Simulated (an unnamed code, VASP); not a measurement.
# Cross-check of TiO2 between VASP and the unnamed code, part 2 of 2

One calculation is typed for both programs; each brings its own data sets. How far apart do they land? The cell is taken from a series of runs on this material, whose earlier steps may have relaxed, scaled, displaced or heated it; both programs get it as it stands.

VASP 6.6.1 and the unnamed code.

So far: Starting point; the unnamed code: single point, LDA; VASP: single point, LDA; Side by side; VASP: single point, PBE, pair 2.

### 6. The unnamed code: single point, PBE, pair 2

Level of this step: the unnamed code beside VASP: Kohn-Sham DFT, plane waves, PBE (unnamed code).

The same cell, functional and mesh now go to the unnamed code, which takes its cutoff from its data sets.

The cell is taken from a series of runs on this material, whose earlier steps may have relaxed, scaled, displaced or heated it; both programs get it as it stands.

Input file input.yaml:

```yaml
crystal:
  lattice:
    - [2.8696231026, 3.0e-09, 0.0]
    - [-1.4348115539, 2.4851665046, 0.0]
    - [0.0, 0.0, 16.93]
  atoms:
    - { symbol: Ti, position: [0.0, 0.0, 0.500000151] }
    - { symbol: O, position: [0.6666666667, 0.3333333333, 0.5570020487] }
    - { symbol: O, position: [0.3333333333, 0.6666666667, 0.4429979513] }
kpoints:
  mp_grid: { grid: [11, 11, 1] }
scf:
  occupations: { method: fixed }
hamiltonian:
  xc: pbe
  pseudopotentials: { kind: paw }
output:
  optics:
    e_range: [0, 12]
    de: 0.05
    sigma: 0.15
    nscf_kmesh: { grid: [21, 21, 1] }
    bands: { spectra_wanted_up_to: 12 }
```

The run is started by

```
dft run input.yaml --threads 4 --pin off --max-ram 8192MiB --backend cpu --events-out ev --progress --plain --runs-dir out
```

Numbers of over 12 decimals in the logs are rounded to 6 here.

The program printed:

```text
[...]
Crystal: 3 atoms, lattice volume = 120.736 Å³
Basis set: ecut = 420 eV, 2361 PW (Γ)
Bands: 16, of which v1, the nominal top of the filled ones, is band 12 counted from 1 (11 counted from 0)
Symmetry: 12 space group operations
[...]
k-points: 16 of 121
[...]
Fermi energy:    -4.136575 eV
[...]
--- Band table (eV; the first three rows and the last of 16) ---
  k-point 0: bands = [... 8 lower, -7.9285, -4.9097, -4.2013, -4.2013, -1.0429, -1.0429, 0.8578, 3.5571]
  k-point 1: bands = [... 8 lower, -7.8324, -4.7689, -4.5898, -4.4053, -0.9280, -0.8137, 0.8249, 3.2112]
  k-point 2: bands = [... 8 lower, -7.5848, -5.6911, -4.8165, -4.2844, -0.7593, -0.3456, 0.7270, 2.7284]
  k-point 15: bands = [... 8 lower, -6.7750, -5.8089, -5.7497, -5.1163, -0.6851, 0.3919, 0.4125, 3.1010]
[key lines of the parts left out:]
SCF converged after 9 iterations
Free energy (F): -3638.091791 eV
```

Elapsed: 6.3 s, on 4 threads of Intel Xeon 6975P-C (Granite Rapids), shared host; peak memory 0.74 GiB.

### 7. Comparison

Compared:

```
              quantity  unnamed  VASP  difference
gap on the k mesh (eV)   3.094  3.066      +0.028
```

A gap on the mesh is an upper bound, since the band edges may lie between its points. Where the cell holds vacuum, a pressure given here is an average over it and none of the material.

### 8. VASP: single point, PBE, pair 3

A single point takes one fixed geometry, so differences don't come from the geometry; what else differs is listed under the comparison.

Input file INCAR:

```
SYSTEM = TiO2
PREC = Accurate
ENCUT = 520
EDIFF = 1E-06
NELM = 120
ISMEAR = 0
SIGMA = 0.01
LREAL = .FALSE.
ALGO = Normal
GGA = PE
NBANDS = 18
LASPH = .TRUE.
LORBIT = 11
LWAVE = .FALSE.
LCHARG = .FALSE.
ISIF = 2
GGA_COMPAT = .FALSE.
EFERMI = MIDGAP
KPAR = 2
```

Input file POSCAR:

```
TiO2
1.0
    2.9891907318      0.0000000031      0.0000000000
   -1.4945953686      2.5887151090      0.0000000000
    0.0000000000      0.0000000000     16.9300000000
Ti O
1 2
Direct
    0.0000000000      0.0000000000      0.5000000000
    0.6666666667      0.3333333333      0.5570020487
    0.3333333333      0.6666666667      0.4429979513
```

Input file KPOINTS:

```
Automatic mesh
0
Gamma
10 10 1
0 0 0
```

The projector-augmented-wave data sets are Ti_sv and O (PBE family, release 64).

The run is started by

```
mpirun -np 2 vasp_std
```

The program printed:

```text
[... set-up lines as in an earlier step ...]
 entering main loop
       N       E                     dE             d eps       ncg     rms          rms(c)
DAV:   1     0.255855984879E+03    0.25586E+03   -0.12297E+04   560   0.117E+03
DAV:   2     0.513291274365E-01   -0.25580E+03   -0.24899E+03   664   0.342E+02
DAV:   3    -0.334063617806E+02   -0.33458E+02   -0.33339E+02   772   0.127E+02
DAV:   4    -0.348050698220E+02   -0.13987E+01   -0.13967E+01   710   0.236E+01
[...]
DAV:  22    -0.264966371043E+02   -0.10269E-05   -0.72623E-08   430   0.263E-03    0.925E-04
DAV:  23    -0.264966382474E+02   -0.11431E-05   -0.65288E-08   432   0.259E-03    0.420E-04
DAV:  24    -0.264966384214E+02   -0.17398E-06   -0.99180E-09   378   0.954E-04
   1 F= -.26496638E+02 E0= -.26496638E+02  d E =0.000000E+00
```

Parts of OUTCAR (step 8):

```text
  Total        0.1952419      0.1952419      0.0615113     -0.0000000      0.0000000      0.0000000
  in kB        2.3877491      2.3877491      0.7522652     -0.0000000      0.0000000      0.0000000
  external PRESSURE =       1.8425878 kB  Pullay stress =       0.0000000 kB

 POSITION                                       TOTAL-FORCE (eV/Angst)
 -----------------------------------------------------------------------------------
      0.00000      0.00000      8.46500        -0.000000      0.000000      0.000000
      1.49460      0.86291      9.43004         0.000000      0.000000      0.057657
     -0.00000      1.72581      7.49996        -0.000000     -0.000000     -0.057657
 -----------------------------------------------------------------------------------
    total drift:                                0.000000     -0.000000      0.000000

  FREE ENERGIE OF THE ION-ELECTRON SYSTEM (eV)
  ---------------------------------------------------
  free  energy   TOTEN  =       -26.4966384214 eV

  energy  without entropy=      -26.4966384214  energy(sigma->0) =      -26.49663842

[... 2 parts as in an earlier step ...]

[... 1 further part left out ...]
[key lines of the parts left out:]
E-fermi :  -3.9882
```

### 9. The unnamed code: single point, PBE, pair 3

The same cell, functional and mesh now go to the unnamed code, which takes its cutoff from its data sets.

The cell is taken from a series of runs on this material, whose earlier steps may have relaxed, scaled, displaced or heated it; both programs get it as it stands.

Input file input.yaml:

```yaml
crystal:
  lattice:
    - [2.9891907318, 3.1e-09, 0.0]
    - [-1.4945953686, 2.588715109, 0.0]
    - [0.0, 0.0, 16.93]
  atoms:
    - { symbol: Ti, position: [0.0, 0.0, 0.500000151] }
    - { symbol: O, position: [0.6666666667, 0.3333333333, 0.5570020487] }
    - { symbol: O, position: [0.3333333333, 0.6666666667, 0.4429979513] }
kpoints:
  mp_grid: { grid: [10, 10, 1] }
scf:
  occupations: { method: fixed }
hamiltonian:
  xc: pbe
  pseudopotentials: { kind: paw }
output:
  optics:
    e_range: [0, 12]
    de: 0.05
    sigma: 0.3
    nscf_kmesh: { grid: [18, 18, 1] }
    bands: { spectra_wanted_up_to: 12 }
```

The run is started by

```
dft run input.yaml --threads 4 --pin off --max-ram 8192MiB --backend cpu --events-out ev --progress --plain --runs-dir out
```

The program printed:

```text
[...]
Crystal: 3 atoms, lattice volume = 131.007 Å³
Basis set: ecut = 420 eV, 2481 PW (Γ)
Bands: 16, of which v1, the nominal top of the filled ones, is band 12 counted from 1 (11 counted from 0)
Symmetry: 12 space group operations
[...]
k-points: 14 of 100
[...]
Fermi energy:    -4.308021 eV
[...]
--- Band table (eV; the first three rows and the last of 14) ---
  k-point 0: bands = [... 8 lower, -7.9148, -4.9425, -4.4783, -4.4783, -1.5876, -1.5876, 0.1182, 2.5945]
  k-point 1: bands = [... 8 lower, -7.7941, -4.9962, -4.7130, -4.6927, -1.4538, -1.3569, 0.0786, 2.2570]
  k-point 2: bands = [... 8 lower, -7.4399, -5.9538, -5.1106, -4.3959, -1.2620, -0.9187, -0.0583, 1.7530]
  k-point 13: bands = [... 8 lower, -6.9458, -5.8510, -5.7724, -5.2222, -1.3334, -0.3765, -0.3003, 1.9716]
[key lines of the parts left out:]
SCF converged after 10 iterations
Free energy (F): -3638.318367 eV
```

Wall time 5.8 s (4 threads of Intel Xeon 6975P-C (Granite Rapids), shared host); peak memory 0.67 GiB.

### 10. Differences

Both answers:

```
              quantity  unnamed  VASP  difference
gap on the k mesh (eV)   2.720  2.695      +0.025
```

A gap on the mesh is an upper bound, since the band edges may lie between its points. Where the cell holds vacuum, a pressure given here is an average over it and none of the material.

### 11. Results

- difference in gap on the k mesh (single point, LDA): 0.026 eV
- difference in gap on the k mesh (single point, PBE, pair 2): 0.028 eV
- difference in gap on the k mesh (single point, PBE, pair 3): 0.025 eV

The difference in gap on the k mesh is 0.028 eV (single point, PBE, pair 2), within the 0.08 eV picked in this series as the mark of a large difference. 1 further pair of this series is not shown here. Such differences can come from data sets, numerical settings and the points named under the comparisons, not from the functional's error against experiment.

[Lines on the potential files, build, host, timing and source positions are cut from VASP's logs without a mark.]

[Logs are printed without paths, hosts, clocks, repeated set-up lines and the standing remarks that a program may print on its own settings, such as how far it seeks lower states.]

[Hosts, paths, dates, database ids (printed as entryN), source tags and the programs' standing remarks are cut or masked in the printed files.]

[VASP runs that did not converge can be left out without a line of their own.]
